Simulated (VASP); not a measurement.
# LaMgO3 (P1) in VASP: further runs

One crystal, LaMgO3, is run at these levels: PBEsol; tasks: single point.

All numbers are computed with VASP 6.6.1; they aren't measurements. Logs are shortened: lines on timing, memory, paths and dates and some standing lists are left out, and cuts for length are marked.

**1. Starting point**

The typed cell holds 5 atoms: a = 3.939 Å, b = 3.939 Å, c = 3.939 Å, α = 90.00°, β = 90.00°, γ = 90.00°.

The cell comes from a database or a generator and needn't be the stable form of this composition.

**2. Single point, PBEsol**

INCAR reads:

```
SYSTEM = LaMgO3
ALGO     = Normal         ! electronic algorithm
EDIFF    = 1E-6           ! SCF threshold, eV
ENCUT    = 520            ! plane-wave cutoff, eV
GGA      = PS             ! functional
ISIF     = 2              ! what is computed and relaxed
ISMEAR   = -1             ! smearing method
LASPH    = .True.         ! aspherical terms in the spheres
LCHARG   = .True.         ! write CHGCAR
LELF     = .True.         ! ELF
LREAL    = .False.        ! projectors in reciprocal space
LVHAR    = .True.       
LWAVE    = .False.        ! write WAVECAR
NBANDS   = 24             ! bands
NELM     = 60             ! most SCF steps
PREC     = Accurate       ! precision mode
SIGMA    = 0.1            ! smearing width, eV
```

KPOINTS reads:

```
k-points
0
Gamma
  4 4 4
  0 0 0
```

POSCAR reads:

```
LaMgO3
1.0
    3.9392026923      0.0000000000      0.0000000000
    0.0000000000      3.9392026923      0.0000000000
    0.0000000000      0.0000000000      3.9392026923
La Mg O
1 1 3
Direct
    0.0171300000      0.0463600000      0.9658600000
    0.5173700000      0.5664100000      0.4807300000
    0.4989600000      0.4639900000      0.0142100000
    0.4671500000      0.0155900000      0.4927800000
    0.9897500000      0.4846500000      0.5067700000
```

Potentials or basis: VASP PAW PBE potentials, release 64 (La, Mg, O).

Launch:

```
$ cat potpaw_PBE.64/La/POTCAR potpaw_PBE.64/Mg/POTCAR potpaw_PBE.64/O/POTCAR > POTCAR
$ mpirun -np 1 vasp_std > vasp.out
```

OUTCAR:

```text
SYSTEM = LaMgO3
   EDIFF = 1E-6
   ENCUT = 520
   GGA = PS
   ISIF = 2
   ISMEAR = -1
   LASPH = .True.
   LREAL = .False.
   NELM = 60
   PREC = Accurate

 ion  position               nearest neighbor table
   1  0.017  0.046  0.966-   5 2.50   3 2.52   4 2.57   3 2.63   4 2.73   5 2.74   2 3.33   2 3.33
                             2 3.40   2 3.40   2 3.42   2 3.43   2 3.49   2 3.49
   2  0.517  0.566  0.481-   4 1.78   3 1.88   5 1.89   5 2.11   3 2.14   4 2.18   1 3.33   1 3.33
                             1 3.40   1 3.40   1 3.42   1 3.43   1 3.49   1 3.49
   3  0.499  0.464  0.014-   2 1.88   2 2.14   1 2.52   1 2.63
   4  0.467  0.016  0.493-   2 1.78   2 2.18   1 2.57   1 2.73
   5  0.990  0.485  0.507-   2 1.89   2 2.11   1 2.50   1 2.74

  LATTYP: Found a simple cubic cell.
 ALAT       =     3.9392026923

  Lattice vectors:

 A1 = (   3.9392026923,   0.0000000000,   0.0000000000)
 A2 = (   0.0000000000,   3.9392026923,   0.0000000000)
 A3 = (   0.0000000000,   0.0000000000,   3.9392026923)

Analysis of symmetry for initial positions (statically):
=====================================================================
 Subroutine PRICEL returns:
 Original cell was already a primitive cell.

 Routine SETGRP: Setting up the symmetry group for a
 simple cubic supercell.

 Subroutine GETGRP returns: Found  1 space group operations
 (whereof  1 operations were pure point group operations)
 out of a pool of 48 trial point group operations.

The static configuration has the point symmetry C_1 .

Analysis of symmetry for dynamics (positions and initial velocities):
=====================================================================
 Subroutine PRICEL returns:
 Original cell was already a primitive cell.

 Routine SETGRP: Setting up the symmetry group for a
 simple cubic supercell.

 Subroutine GETGRP returns: Found  1 space group operations
 (whereof  1 operations were pure point group operations)
 out of a pool of 48 trial point group operations.

The dynamic configuration has the point symmetry C_1 .

 Subroutine INISYM returns: Found  1 space group operations
 (whereof  1 operations are pure point group operations),
 and found     1 'primitive' translations

----------------------------------------------------------------------------------------

                                     Primitive cell

  volume of cell :      61.1259

  direct lattice vectors                    reciprocal lattice vectors
     3.939202692  0.000000000  0.000000000     0.253858478  0.000000000  0.000000000
     0.000000000  3.939202692  0.000000000     0.000000000  0.253858478  0.000000000
     0.000000000  0.000000000  3.939202692     0.000000000  0.000000000  0.253858478

  length of vectors
     3.939202692  3.939202692  3.939202692     0.253858478  0.253858478  0.253858478

  position of ions in fractional coordinates (direct lattice)
     0.017130000  0.046360000  0.965860000
     0.517370000  0.566410000  0.480730000
     0.498960000  0.463990000  0.014210000
     0.467150000  0.015590000  0.492780000
     0.989750000  0.484650000  0.506770000

  ion indices of the primitive-cell ions
   primitive index   ion index
                 1           1
                 2           2
                 3           3
                 4           4
                 5           5

----------------------------------------------------------------------------------------

 KPOINTS: k-points

Automatic generation of k-mesh.
 Grid dimensions read from file:
 generate k-points for:    4    4    4

 Generating k-lattice:

  Cartesian coordinates                     Fractional coordinates (reciprocal lattice)
     0.063464619  0.000000000  0.000000000     0.250000000  0.000000000  0.000000000
     0.000000000  0.063464619  0.000000000     0.000000000  0.250000000  0.000000000
     0.000000000  0.000000000  0.063464619     0.000000000  0.000000000  0.250000000

  Length of vectors
     0.063464619  0.063464619  0.063464619

  Shift w.r.t. Gamma in fractional coordinates (k-lattice)
     0.000000000  0.000000000  0.000000000

 Subroutine IBZKPT returns following result:
 ===========================================

 Found     36 irreducible k-points:

 Following reciprocal coordinates:
            Coordinates               Weight
  0.000000  0.000000  0.000000      1.000000
  0.250000  0.000000  0.000000      2.000000
  0.000000  0.250000  0.000000      2.000000
  0.000000  0.000000  0.250000      2.000000
  0.500000  0.000000  0.000000      1.000000
  0.000000  0.500000  0.000000      1.000000
[... 16 lines left out ...]
  0.250000  0.250000  0.250000      2.000000
 -0.250000  0.250000  0.250000      2.000000
 [... further k-points ...]
   k-points           NKPTS =     36   k-points in BZ     NKDIM =     36   number of bands    NBANDS=     24
   number of dos      NEDOS =    301   number of ions     NIONS =      5
   total plane-waves  NPLWV =  27000
   dimension x,y,z NGX =    30 NGY =   30 NGZ =   30
   dimension x,y,z NGXF=    60 NGYF=   60 NGZF=   60
   ions per type =               1   1   3
   NGX,Y,Z   is equivalent  to a cutoff of  12.66, 12.66, 12.66 a.u.
   NGXF,Y,Z  is equivalent  to a cutoff of  25.32, 25.32, 25.32 a.u.
 SYSTEM =  LaMgO3
   PREC   = accura    normal or accurate (medium, high low for compatibility)
   ISTART =      0    job   : 0-new  1-cont  2-samecut
   ICHARG =      2    charge: 1-file 2-atom 10-const
   ISPIN  =      1    spin polarized calculation?
   LNONCOLLINEAR =      F non collinear calculations
   LSORBIT =      F    spin-orbit coupling
   LASPH  =      T    aspherical Exc in radial PAW
   ENCUT  =  520.0 eV  38.22 Ry    6.18 a.u.   7.32  7.32  7.32*2*pi/ulx,y,z
   NELM   =     60;   NELMIN=  2; NELMDL= -5     # of ELM steps
   EDIFF  = 0.1E-05   stopping-criterion for ELM
   LREAL  =      F    real-space projection
   EDIFFG = 0.1E-04   stopping-criterion for IOM
   NSW    =      0    number of steps for IOM
   IBRION =     -1    ionic relax: 0-MD 1-quasi-New 2-CG
   NFREE  =      0    steps in history (QN), initial steepest desc. (CG)
   ISIF   =      2    stress and relaxation
   ISYM   =      2    0-nonsym 1-usesym 2-fastsym
   POTIM  = 0.5000    time-step for ionic-motion
   TEBEG  =    0.0;   TEEND  =   0.0 temperature during run
   PSTRESS=    0.0 pullay stress
   NELECT =      31.0000    total number of electrons
   NUPDOWN=      -1.0000    fix difference up-down
   EMIN   =  10.00;   EMAX   =-10.00  energy-range for DOS
   EFERMI =   0.00;   METHOD = LEGACY
   ISMEAR =    -1;   SIGMA  =   0.10  broadening in eV -4-tet -1-fermi 0-gaus
   EFERMI_NEDOS =   21; number of points for ismear=-14 and -15
   IALGO  =     38    algorithm
   IMIX   =      4    mixing-type and parameters
     AMIX     =   0.40;   BMIX     =  1.00
     AMIX_MAG =   1.60;   BMIX_MAG =  1.00
  volume/ion in A,a.u.               =      12.23        82.50
  Fermi-wavevector in a.u.,A,eV,Ry     =   1.305531  2.467095 23.189909  1.704410
  Thomas-Fermi vector in A             =   2.436393
   LORBIT       =      0    0 simple, 1 ext, 2 COOP (PROOUT), +10 PAW based schemes
   GGA     = PS    functional components
   LHFCALC =     F    Hartree Fock is set to
   AEXX    =    0.0000 exact exchange contribution
   IVDW    =     0    specifies the selected vdW correction
   LEPSILON=     F    determine dielectric tensor
   LRPA    =     F    only Hartree local field effects (RPA)
 non-spin polarized calculation
  energy-cutoff  :      520.00
  volume of cell :       61.13
 maximum number of plane-waves:      1671
 NGX is ok and might be reduce to    30
   NGX = 15   NGY = 15   NGZ = 15

 number of electron      31.0000000 magnetization

 Free energy of the ion-electron system (eV)
  ---------------------------------------------------
  ext. energy  EPLUGINS =         0.00000000
  ---------------------------------------------------
  free energy    TOTEN  =       -35.21471569 eV

  energy without entropy =      -35.07012733  energy(sigma->0) =      -35.14242151

 E-fermi :   5.2314     XC(G=0): -11.2908

 val. band max:        5.2307386283   @ k =   0.2500  -0.2500   0.2500
 cond. band min:       5.2355554863   @ k =   0.0000   0.2500   0.0000
 fundamental gap:      0.0048168580
 Fermi energy:         5.2313737584

 k-point     1 :       0.0000    0.0000    0.0000
  band No.  band energies     occupation
      1     -25.2600      2.00000
      2     -11.7240      2.00000
      3     -10.3775      2.00000
      4     -10.2890      2.00000
      5      -8.7517      2.00000
      6      -8.6943      2.00000
[... 16 lines left out ...]
     23      10.0050      0.00000
     24      10.0258      0.00000

 k-point     2 :       0.2500    0.0000    0.0000
  band No.  band energies     occupation
      1     -25.2322      2.00000
      2     -11.9358      2.00000
      3     -10.6610      2.00000
      4     -10.2572      2.00000
      5      -8.6837      2.00000
      6      -8.5978      2.00000
[... 16 lines left out ...]
     23       9.9525      0.00000
     24      10.1462      0.00000

 k-point     3 :       0.0000    0.2500    0.0000
  band No.  band energies     occupation
      1     -25.2338      2.00000
      2     -11.8959      2.00000
      3     -10.6674      2.00000
      4     -10.2310      2.00000
      5      -8.6937      2.00000
      6      -8.6802      2.00000
[... 16 lines left out ...]
     23       9.9711      0.00000
     24      10.4096      0.00000

 k-point     4 :       0.0000    0.0000    0.2500
  band No.  band energies     occupation
      1     -25.2325      2.00000
      2     -11.9294      2.00000
      3     -10.6687      2.00000
      4     -10.2581      2.00000
      5      -8.7147      2.00000
      6      -8.5577      2.00000
[... 16 lines left out ...]
     23       9.9425      0.00000
     24      10.2159      0.00000

 k-point     5 :       0.5000    0.0000    0.0000
  band No.  band energies     occupation
      1     -25.2041      2.00000
      2     -12.1970      2.00000
      3     -10.7690      2.00000
      4     -10.1689      2.00000
      5      -8.6918      2.00000
      6      -8.5745      2.00000
[... 16 lines left out ...]
     23       9.9179      0.00000
     24      10.9839      0.00000

 k-point     6 :       0.0000    0.5000    0.0000
  band No.  band energies     occupation
      1     -25.2073      2.00000
      2     -12.1185      2.00000
      3     -10.7711      2.00000
      4     -10.1774      2.00000
      5      -8.6790      2.00000
      6      -8.6320      2.00000
[... 16 lines left out ...]
     23       9.9505      0.00000
     24      11.3763      0.00000
[... 379 lines left out ...]
 k-point    21 :       0.0000    0.5000    0.5000
  band No.  band energies     occupation
      1     -25.1585      2.00000
      2     -11.5184      2.00000
      3     -11.3634      2.00000
      4     -10.7137      2.00000
      5      -8.6294      2.00000
      6      -8.2171      2.00000
[... 16 lines left out ...]
     23       9.8226      0.00000
     24      11.4059      0.00000

 k-point    22 :       0.5000    0.0000    0.5000
  band No.  band energies     occupation
      1     -25.1554      2.00000
      2     -11.4785      2.00000
      3     -11.4275      2.00000
      4     -10.7981      2.00000
      5      -8.6576      2.00000
      6      -8.1361      2.00000
[... 16 lines left out ...]
     23       9.8184      0.00000
     24      11.5245      0.00000

 k-point    23 :       0.2500    0.2500    0.2500
  band No.  band energies     occupation
      1     -25.1832      2.00000
      2     -11.7754      2.00000
      3     -10.8393      2.00000
      4     -10.6818      2.00000
      5      -8.6679      2.00000
      6      -8.5197      2.00000
[... 16 lines left out ...]
     23       9.9859      0.00000
     24      10.7445      0.00000

 k-point    24 :      -0.2500    0.2500    0.2500
  band No.  band energies     occupation
      1     -25.1831      2.00000
      2     -11.7811      2.00000
      3     -10.8280      2.00000
      4     -10.6784      2.00000
      5      -8.6783      2.00000
      6      -8.5223      2.00000
[... 16 lines left out ...]
     23       9.9727      0.00000
     24      10.7732      0.00000

 [... further k-points ...]
[... 5 lines left out ...]
  --------------------------------------------------------------------------------------
  -------------------------------------------------------------------------------------
  Total       -0.8448038      1.9135125     -0.9401271     -0.8885506      0.7857821      0.1995208
  in kB      -22.1432535     50.1553088    -24.6417849    -23.2899071     20.5962309      5.2296647
  external PRESSURE =       1.1234235 kB  Pullay stress =       0.0000000 kB

 VOLUME and BASIS-vectors are now :
 -----------------------------------------------------------------------------
  energy-cutoff  :      520.00
  volume of cell :       61.13
      direct lattice vectors                 reciprocal lattice vectors
     3.939202692  0.000000000  0.000000000     0.253858478  0.000000000  0.000000000
     0.000000000  3.939202692  0.000000000     0.000000000  0.253858478  0.000000000
     0.000000000  0.000000000  3.939202692     0.000000000  0.000000000  0.253858478

 POSITION                                       TOTAL-FORCE (eV/Angst)
 -----------------------------------------------------------------------------------
      0.06748      0.18262      3.80472         0.205093      0.777850      0.045986
      2.03803      2.23120      1.89369        -1.149268     -3.501319      1.160044
      1.96550      1.82775      0.05598        -0.070066      0.326401     -1.795883
      1.84020      0.06141      1.94116        -0.095032      2.067789      0.320073
      3.89883      1.90913      1.99627         1.109272      0.329279      0.269780
 -----------------------------------------------------------------------------------
    total drift:                               -0.000225     -0.000594      0.000136

  FREE ENERGIE OF THE ION-ELECTRON SYSTEM (eV)
  ---------------------------------------------------
  free  energy   TOTEN  =       -35.2147156852 eV

  energy  without entropy=      -35.0701273318  energy(sigma->0) =      -35.14242151
```

It took 58 s on 1 thread of Intel Xeon Platinum 8488C (Sapphire Rapids), shared host; peak memory 0.21 GiB.

Results:

| Item | Value |
| --- | --- |
| Free energy | -35.2147 eV |
| Pressure | 0.1 GPa |
| Largest force | 3.863 eV/Å |
| Band gap on the k mesh | none (metal or under the smearing width) |

Forces on the atoms (eV/Å):
```
La   0.205  0.778  0.046
Mg  -1.149 -3.501  1.160
O   -0.070  0.326 -1.796
O   -0.095  2.068  0.320
O    1.109  0.329  0.270
```

Caveat: the k mesh is coarse (spacing up to 0.40 Å⁻¹), so the values aren't converged; the PAW data sets were made with another functional, which shifts forces and pressure a little; an odd number of electrons without spin polarisation forces a metal; a magnetic or distorted state may lie lower.

**3. Single point, PBEsol**

This run uses another cell than the first one, of 12.35 Å³/atom, 1.010 times its volume.

INCAR reads:

```
PREC = Accurate ; ENCUT = 520
EDIFF = 1E-6 ; ISMEAR = -1
SIGMA = 0.1 ; LREAL = F
LASPH = T ; NELM = 80
ALGO = Normal ; ISIF = 2
LWAVE = F ; LCHARG = T
GGA = PS ; LELF = T
LVHAR = T ; NBANDS = 24
```

KPOINTS reads:

```
Automatic mesh
0
Gamma
  4 4 4
```

POSCAR, as its differences from that of step 2:

```diff
@@ -2,5 +2,5 @@
 1.0
-    3.9392026923      0.0000000000      0.0000000000
-    0.0000000000      3.9392026923      0.0000000000
-    0.0000000000      0.0000000000      3.9392026923
+    3.9523553865      0.0000000000      0.0000000000
+    0.0000000000      3.9523553865      0.0000000000
+    0.0000000000      0.0000000000      3.9523553865
 La Mg O
```

Potentials or basis: VASP PAW PBE potentials, release 64 (La, Mg, O).

Launch:

```
$ cat potpaw_PBE.64/La/POTCAR potpaw_PBE.64/Mg/POTCAR potpaw_PBE.64/O/POTCAR > POTCAR
$ mpirun -np 1 vasp_std > vasp.out
```

Wall time 56 s (1 thread of Intel Xeon Platinum 8488C (Sapphire Rapids), shared host); peak memory 0.21 GiB.

The run converged. Its results:

```yaml
Free_energy: -35.2129 eV
Pressure: -1.3 GPa
Largest_force: 3.769 eV/Å
Band_gap_on_the_k_mesh: none (metal or under the smearing width)
```

Forces in eV/Å, atoms in the order of the input:
```
La   0.230  0.823  0.019
Mg  -1.118 -3.422  1.116
O   -0.074  0.307 -1.740
O   -0.103  1.977  0.325
O    1.065  0.315  0.281
```

Stress tensor (GPa, compression positive):
```
-3.55 -2.23  0.51
-2.23  3.47  2.00
 0.51  2.00 -3.77
```

Levels at points of the mesh, in eV from the Fermi level:
| k point | band 13 | band 14 | band 15 | band 16 | band 17 | band 18 | band 19 | band 20 |
| --- | --- | --- | --- | --- | --- | --- | --- | --- |
| (0.00, 0.00, 0.00) | -1.06 | 0.03 | 0.14 | 0.23 | 3.59 | 3.68 | 4.42 | 4.51 |
| (0.50, 0.00, 0.00) | -1.21 | -1.10 | -0.48 | -0.28 | 4.21 | 4.34 | 4.39 | 4.47 |
| (0.00, 0.50, 0.00) | -1.40 | -1.22 | -0.38 | -0.28 | 4.18 | 4.29 | 4.35 | 4.48 |
| (0.00, 0.00, 0.50) | -1.28 | -0.92 | -0.43 | -0.34 | 4.20 | 4.36 | 4.38 | 4.48 |
| (0.50, 0.50, 0.00) | -1.02 | -0.99 | -0.34 | 0.11 | 4.19 | 4.28 | 4.45 | 4.48 |
| (0.00, 0.50, 0.50) | -1.07 | -1.02 | -0.35 | 0.12 | 4.19 | 4.28 | 4.46 | 4.47 |
| (0.50, 0.00, 0.50) | -1.12 | -1.10 | -0.35 | -0.02 | 4.22 | 4.26 | 4.43 | 4.50 |
| (0.50, 0.50, 0.50) | -0.37 | -0.07 | 0.03 | 0.14 | 4.28 | 4.32 | 4.33 | 4.47 |

Caveat: the k mesh is coarse (spacing up to 0.40 Å⁻¹), so the values aren't converged; the PAW data sets were made with another functional, which shifts forces and pressure a little; an odd number of electrons without spin polarisation forces a metal; a magnetic or distorted state may lie lower. The run has no spin-orbit coupling, so splittings on La are missing.
